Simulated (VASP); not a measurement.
# HfOs (P4/mmm) in VASP: a series of runs

Runs on HfOs. Level: PBEsol. Tasks: single point.

Everything below comes from runs of VASP 6.6.1. Logs are shortened: lines on timing, memory, paths and dates and some standing lists are left out, and cuts for length are marked.

## (1) The cell of the first run

It takes space group P4/mmm (No. 123, tetragonal). Conventional cell: a = 3.739 Å, b = 3.739 Å, c = 2.430 Å, α = 90.00°, β = 90.00°, γ = 90.00°. Hf (site symmetry 4/mmm) has 2 Hf at 2.43 Å and 8 Os at 2.91 Å within 3.2 Å. Within 3.2 Å of Os (site symmetry 4/mmm) lie 2 Os at 2.43 Å and 8 Hf at 2.91 Å.

## (2) Single point, PBEsol

Contents of INCAR:

```
  PREC = Accurate
  ENCUT = 520
  EDIFF = 1E-7
  ISMEAR = 0
  SIGMA = 0.15
  LREAL = F
  LASPH = T
  NELM = 60
  ALGO = Fast
  ISIF = 2
  LWAVE = F
  LCHARG = T
  GGA = PS
  LELF = T
  LVHAR = T
  NBANDS = 16
```

Contents of KPOINTS:

```
regular mesh
0
Gamma
  16 16 16
```

Contents of POSCAR:

```
HfOs
1.0
    3.7391523657      0.0000000000      0.0000000000
    0.0000000000      3.7391523657      0.0000000000
    0.0000000000      0.0000000000      2.4304490377
Hf Os
1 1
Direct
    0.0000000000      0.0000000000      0.0000000000
    0.5000000000      0.5000000000      0.5000000000
```

Potentials or basis: VASP PAW PBE potentials, release 64 (Hf_pv, Os).

The run is started by

```
cat potpaw_PBE.64/Hf_pv/POTCAR potpaw_PBE.64/Os/POTCAR > POTCAR
mpirun -np 1 vasp_std > vasp.out
```

OUTCAR:

```text
PREC = Accurate
   ENCUT = 520
   EDIFF = 1E-7
   ISMEAR = 0
   LREAL = F
   LASPH = T
   NELM = 60
   ISIF = 2
   GGA = PS

 ion  position               nearest neighbor table
   1  0.000  0.000  0.000-   2 2.91   2 2.91   2 2.91   2 2.91   2 2.91   2 2.91   2 2.91   2 2.91

   2  0.500  0.500  0.500-   1 2.91   1 2.91   1 2.91   1 2.91   1 2.91   1 2.91   1 2.91   1 2.91

  LATTYP: Found a simple tetragonal cell.
 ALAT       =     3.7391523657
 C/A-ratio  =     0.6500000000

  Lattice vectors:

 A1 = (   3.7391523657,   0.0000000000,   0.0000000000)
 A2 = (   0.0000000000,   3.7391523657,   0.0000000000)
 A3 = (   0.0000000000,   0.0000000000,   2.4304490377)

Analysis of symmetry for initial positions (statically):
=====================================================================
 Subroutine PRICEL returns:
 Original cell was already a primitive cell.

 Routine SETGRP: Setting up the symmetry group for a
 simple tetragonal supercell.

 Subroutine GETGRP returns: Found 16 space group operations
 (whereof 16 operations were pure point group operations)
 out of a pool of 16 trial point group operations.

The static configuration has the point symmetry D_4h.

Analysis of symmetry for dynamics (positions and initial velocities):
=====================================================================
 Subroutine PRICEL returns:
 Original cell was already a primitive cell.

 Routine SETGRP: Setting up the symmetry group for a
 simple tetragonal supercell.

 Subroutine GETGRP returns: Found 16 space group operations
 (whereof 16 operations were pure point group operations)
 out of a pool of 16 trial point group operations.

The dynamic configuration has the point symmetry D_4h.

 Subroutine INISYM returns: Found 16 space group operations
 (whereof 16 operations are pure point group operations),
 and found     1 'primitive' translations

----------------------------------------------------------------------------------------

                                     Primitive cell

  volume of cell :      33.9807

  direct lattice vectors                    reciprocal lattice vectors
     3.739152366  0.000000000  0.000000000     0.267440292  0.000000000  0.000000000
     0.000000000  3.739152366  0.000000000     0.000000000  0.267440292  0.000000000
     0.000000000  0.000000000  2.430449038     0.000000000  0.000000000  0.411446603

  length of vectors
     3.739152366  3.739152366  2.430449038     0.267440292  0.267440292  0.411446603

  position of ions in fractional coordinates (direct lattice)
     0.000000000  0.000000000  0.000000000
     0.500000000  0.500000000  0.500000000

  ion indices of the primitive-cell ions
   primitive index   ion index
                 1           1
                 2           2

----------------------------------------------------------------------------------------

 KPOINTS: regular mesh

Automatic generation of k-mesh.
 Grid dimensions read from file:
 generate k-points for:   16   16   16

 Generating k-lattice:

  Cartesian coordinates                     Fractional coordinates (reciprocal lattice)
     0.016715018  0.000000000  0.000000000     0.062500000  0.000000000  0.000000000
     0.000000000  0.016715018  0.000000000     0.000000000  0.062500000  0.000000000
     0.000000000  0.000000000  0.025715413     0.000000000  0.000000000  0.062500000

  Length of vectors
     0.016715018  0.016715018  0.025715413

  Shift w.r.t. Gamma in fractional coordinates (k-lattice)
     0.000000000  0.000000000  0.000000000

 Subroutine IBZKPT returns following result:
 ===========================================

 Found    405 irreducible k-points:

 Following reciprocal coordinates:
            Coordinates               Weight
  0.000000  0.000000  0.000000      1.000000
  0.062500  0.000000  0.000000      4.000000
  0.125000  0.000000  0.000000      4.000000
  0.187500  0.000000  0.000000      4.000000
  0.250000  0.000000  0.000000      4.000000
  0.312500  0.000000  0.000000      4.000000
[... 16 lines left out ...]
  0.437500  0.125000  0.000000      8.000000
  0.500000  0.125000  0.000000      4.000000
 [... further k-points ...]
   k-points           NKPTS =    405   k-points in BZ     NKDIM =    405   number of bands    NBANDS=     16
   number of dos      NEDOS =    301   number of ions     NIONS =      2
   total plane-waves  NPLWV =  14112
   dimension x,y,z NGX =    28 NGY =   28 NGZ =   18
   dimension x,y,z NGXF=    56 NGYF=   56 NGZF=   36
   ions per type =               1   1
   NGX,Y,Z   is equivalent  to a cutoff of  12.45, 12.45, 12.31 a.u.
   NGXF,Y,Z  is equivalent  to a cutoff of  24.90, 24.90, 24.62 a.u.
 SYSTEM =  unknown system
   PREC   = accura    normal or accurate (medium, high low for compatibility)
   ISTART =      0    job   : 0-new  1-cont  2-samecut
   ICHARG =      2    charge: 1-file 2-atom 10-const
   ISPIN  =      1    spin polarized calculation?
   LNONCOLLINEAR =      F non collinear calculations
   LSORBIT =      F    spin-orbit coupling
   LASPH  =      T    aspherical Exc in radial PAW
   ENCUT  =  520.0 eV  38.22 Ry    6.18 a.u.   6.95  6.95  4.52*2*pi/ulx,y,z
   NELM   =     60;   NELMIN=  2; NELMDL= -5     # of ELM steps
   EDIFF  = 0.1E-06   stopping-criterion for ELM
   LREAL  =      F    real-space projection
   EDIFFG = 0.1E-05   stopping-criterion for IOM
   NSW    =      0    number of steps for IOM
   IBRION =     -1    ionic relax: 0-MD 1-quasi-New 2-CG
   NFREE  =      0    steps in history (QN), initial steepest desc. (CG)
   ISIF   =      2    stress and relaxation
   ISYM   =      2    0-nonsym 1-usesym 2-fastsym
   POTIM  = 0.5000    time-step for ionic-motion
   TEBEG  =    0.0;   TEEND  =   0.0 temperature during run
   PSTRESS=    0.0 pullay stress
   NELECT =      18.0000    total number of electrons
   NUPDOWN=      -1.0000    fix difference up-down
   EMIN   =  10.00;   EMAX   =-10.00  energy-range for DOS
   EFERMI =   0.00;   METHOD = LEGACY
   ISMEAR =     0;   SIGMA  =   0.15  broadening in eV -4-tet -1-fermi 0-gaus
   EFERMI_NEDOS =   21; number of points for ismear=-14 and -15
   IALGO  =     68    algorithm
   IMIX   =      4    mixing-type and parameters
     AMIX     =   0.40;   BMIX     =  1.00
     AMIX_MAG =   1.60;   BMIX_MAG =  1.00
  volume/ion in A,a.u.               =      16.99       114.66
  Fermi-wavevector in a.u.,A,eV,Ry     =   1.324610  2.503150 23.872671  1.754592
  Thomas-Fermi vector in A             =   2.454132
   LORBIT       =      0    0 simple, 1 ext, 2 COOP (PROOUT), +10 PAW based schemes
   GGA     = PS    functional components
   LHFCALC =     F    Hartree Fock is set to
   AEXX    =    0.0000 exact exchange contribution
   IVDW    =     0    specifies the selected vdW correction
   LEPSILON=     F    determine dielectric tensor
   LRPA    =     F    only Hartree local field effects (RPA)
 non-spin polarized calculation
 RMM-DIIS sequential band-by-band and
 Gauss-broadening in eV      SIGMA  =   0.15
  energy-cutoff  :      520.00
  volume of cell :       33.98
 maximum number of plane-waves:       934
 NGX is ok and might be reduce to    28
   NGX = 13   NGY = 13   NGZ =  9

 number of electron      17.9999999 magnetization

 Free energy of the ion-electron system (eV)
  ---------------------------------------------------
  ext. energy  EPLUGINS =         0.00000000
  ---------------------------------------------------
  free energy    TOTEN  =       -21.94684286 eV

  energy without entropy =      -21.92486205  energy(sigma->0) =      -21.93585246

 E-fermi :   6.7285     XC(G=0): -12.7811

 val. band max:        6.7272519193   @ k =   0.5000   0.3750   0.4375
 cond. band min:       6.7293543610   @ k =   0.5000   0.3125   0.3750
 fundamental gap:      0.0021024417
 Fermi energy:         6.7284721796

 k-point     1 :       0.0000    0.0000    0.0000
  band No.  band energies     occupation
      1     -23.6027      2.00000
      2     -23.6027      2.00000
      3     -21.7465      2.00000
      4      -2.1002      2.00000
      5       0.9579      2.00000
      6       1.3822      2.00000
[... 8 lines left out ...]
     15      14.9745      0.00000
     16      14.9745      0.00000

 k-point     2 :       0.0625    0.0000    0.0000
  band No.  band energies     occupation
      1     -23.6075      2.00000
      2     -23.6032      2.00000
      3     -21.7465      2.00000
      4      -2.0382      2.00000
      5       0.9699      2.00000
      6       1.4308      2.00000
[... 8 lines left out ...]
     15      14.9276      0.00000
     16      14.9580      0.00000

 k-point     3 :       0.1250    0.0000    0.0000
  band No.  band energies     occupation
      1     -23.6212      2.00000
      2     -23.6045      2.00000
      3     -21.7463      2.00000
      4      -1.8558      2.00000
      5       1.0056      2.00000
      6       1.5728      2.00000
[... 8 lines left out ...]
     15      14.7979      0.00000
     16      14.9109      0.00000

 k-point     4 :       0.1875    0.0000    0.0000
  band No.  band energies     occupation
      1     -23.6415      2.00000
      2     -23.6065      2.00000
      3     -21.7460      2.00000
      4      -1.5648      2.00000
      5       1.0658      2.00000
      6       1.7948      2.00000
[... 8 lines left out ...]
     15      14.8404      0.00000
     16      15.6926      0.00000
[... 324 lines left out ...]
 k-point    22 :       0.3750    0.1250    0.0000
  band No.  band energies     occupation
      1     -23.7047      2.00000
      2     -23.6246      2.00000
      3     -21.7445      2.00000
      4      -0.3345      2.00000
      5       1.5152      2.00000
      6       2.7406      2.00000
[... 8 lines left out ...]
     15      14.6871      0.00000
     16      17.4630      0.00000

 k-point    23 :       0.4375    0.1250    0.0000
  band No.  band energies     occupation
      1     -23.7169      2.00000
      2     -23.6254      2.00000
      3     -21.7443      2.00000
      4      -0.0948      2.00000
      5       1.7533      2.00000
      6       2.7103      2.00000
[... 8 lines left out ...]
     15      14.6222      0.00000
     16      17.8404      0.00000

 k-point    24 :       0.5000    0.1250    0.0000
  band No.  band energies     occupation
      1     -23.7211      2.00000
      2     -23.6257      2.00000
      3     -21.7442      2.00000
      4      -0.0098      2.00000
      5       1.9031      2.00000
      6       2.6156      2.00000
[... 8 lines left out ...]
     15      14.5979      0.00000
     16      17.9274      0.00000

 [... further k-points ...]

------------------------ aborting loop because EDIFF is reached ----------------------------------------

  FORCE on cell =-STRESS in cart. coord.  units (eV):
  Direction    XX          YY          ZZ          XY          YZ          ZX
  --------------------------------------------------------------------------------------
  -------------------------------------------------------------------------------------
  Total       -1.2912290     -1.2912290     11.0678223      0.0000000      0.0000000     -0.0000000
  in kB      -60.8808936    -60.8808936    521.8430647      0.0000000      0.0000000     -0.0000000
  external PRESSURE =     133.3604258 kB  Pullay stress =       0.0000000 kB

 VOLUME and BASIS-vectors are now :
 -----------------------------------------------------------------------------
  energy-cutoff  :      520.00
  volume of cell :       33.98
      direct lattice vectors                 reciprocal lattice vectors
     3.739152366  0.000000000  0.000000000     0.267440292  0.000000000  0.000000000
     0.000000000  3.739152366  0.000000000     0.000000000  0.267440292  0.000000000
     0.000000000  0.000000000  2.430449038     0.000000000  0.000000000  0.411446603

 POSITION                                       TOTAL-FORCE (eV/Angst)
 -----------------------------------------------------------------------------------
      0.00000      0.00000      0.00000         0.000000      0.000000      0.000000
      1.86958      1.86958      1.21522         0.000000      0.000000      0.000000
 -----------------------------------------------------------------------------------
    total drift:                                0.000000      0.000000      0.000000

  FREE ENERGIE OF THE ION-ELECTRON SYSTEM (eV)
  ---------------------------------------------------
  free  energy   TOTEN  =       -21.9468428639 eV

  energy  without entropy=      -21.9248620515  energy(sigma->0) =      -21.93585246
```

It took 2 min on 1 thread of AMD EPYC 9R45 (Zen 5), shared host; peak memory 0.31 GiB.

What came out:

```
Free energy            : -21.9468 eV
Pressure               : 13.3 GPa
Band gap on the k mesh : zero (bands 9 and 10 overlap by 3.98 eV)
```

Caveat: the stress differs along the axes, from -6 to 52 GPa; the PAW data sets were made with another functional, which shifts forces and pressure a little; spin-orbit coupling is left out, which moves the levels of the heavy elements.

## (3) Single point, PBEsol

Contents of INCAR:

```
PREC = Accurate
ENCUT = 520
EDIFF = 1E-7
ISMEAR = 0
SIGMA = 0.15
LREAL = F
LASPH = T
NELM = 80
ALGO = Fast
ISIF = 2
LWAVE = F
LCHARG = F
GGA = PS
NBANDS = 16
```

Contents of KPOINTS:

```
Automatic mesh
0
Gamma
  16 16 16
```

Contents of POSCAR:

```
HfOs
1.0
    2.8295271253      0.0000000000      0.0000000000
    0.0000000000      2.8295271253      0.0000000000
    0.0000000000      0.0000000000      4.2442906879
Hf Os
1 1
Direct
    0.0000000000      0.0000000000      0.0000000000
    0.5000000000      0.5000000000      0.5000000000
```

Potentials or basis: VASP PAW PBE potentials, release 64 (Hf_pv, Os).

The run is started by

```
cat potpaw_PBE.64/Hf_pv/POTCAR potpaw_PBE.64/Os/POTCAR > POTCAR
mpirun -np 1 vasp_std > vasp.out
```

It took 2.5 min on 1 thread of AMD EPYC 9R45 (Zen 5), shared host; peak memory 0.32 GiB.

Results (log left out):

- Free energy: -22.7614 eV
- Pressure: -2.2 GPa
- Band gap on the k mesh: zero (bands 9 and 10 overlap by 4.08 eV)

Stress tensor (GPa, compression positive):
```
  6.65   0.00   0.00
  0.00   6.65   0.00
  0.00   0.00 -19.99
```

Levels at points of the mesh, in eV from the Fermi level:
```csv
k point,band 7,band 8,band 9,band 10,band 11,band 12
"(0.00, 0.00, 0.00)",-0.70,-0.70,-0.38,1.41,2.05,2.59
"(0.50, 0.00, 0.00)",-2.47,-1.24,-0.57,-0.33,0.41,3.16
"(0.50, 0.50, 0.00)",-4.28,3.15,3.31,3.55,3.55,5.56
"(0.00, 0.00, 0.50)",-1.67,-1.45,0.05,0.05,1.27,1.50
"(0.50, 0.00, 0.50)",-1.05,-0.51,0.25,0.62,1.32,3.46
"(0.50, 0.50, 0.50)",-2.57,-0.88,-0.88,-0.62,3.15,3.55
```

Caveat: the stress differs along the axes, from -20 to 7 GPa; the PAW data sets were made with another functional, which shifts forces and pressure a little; spin-orbit coupling is left out, which moves the levels of the heavy elements.
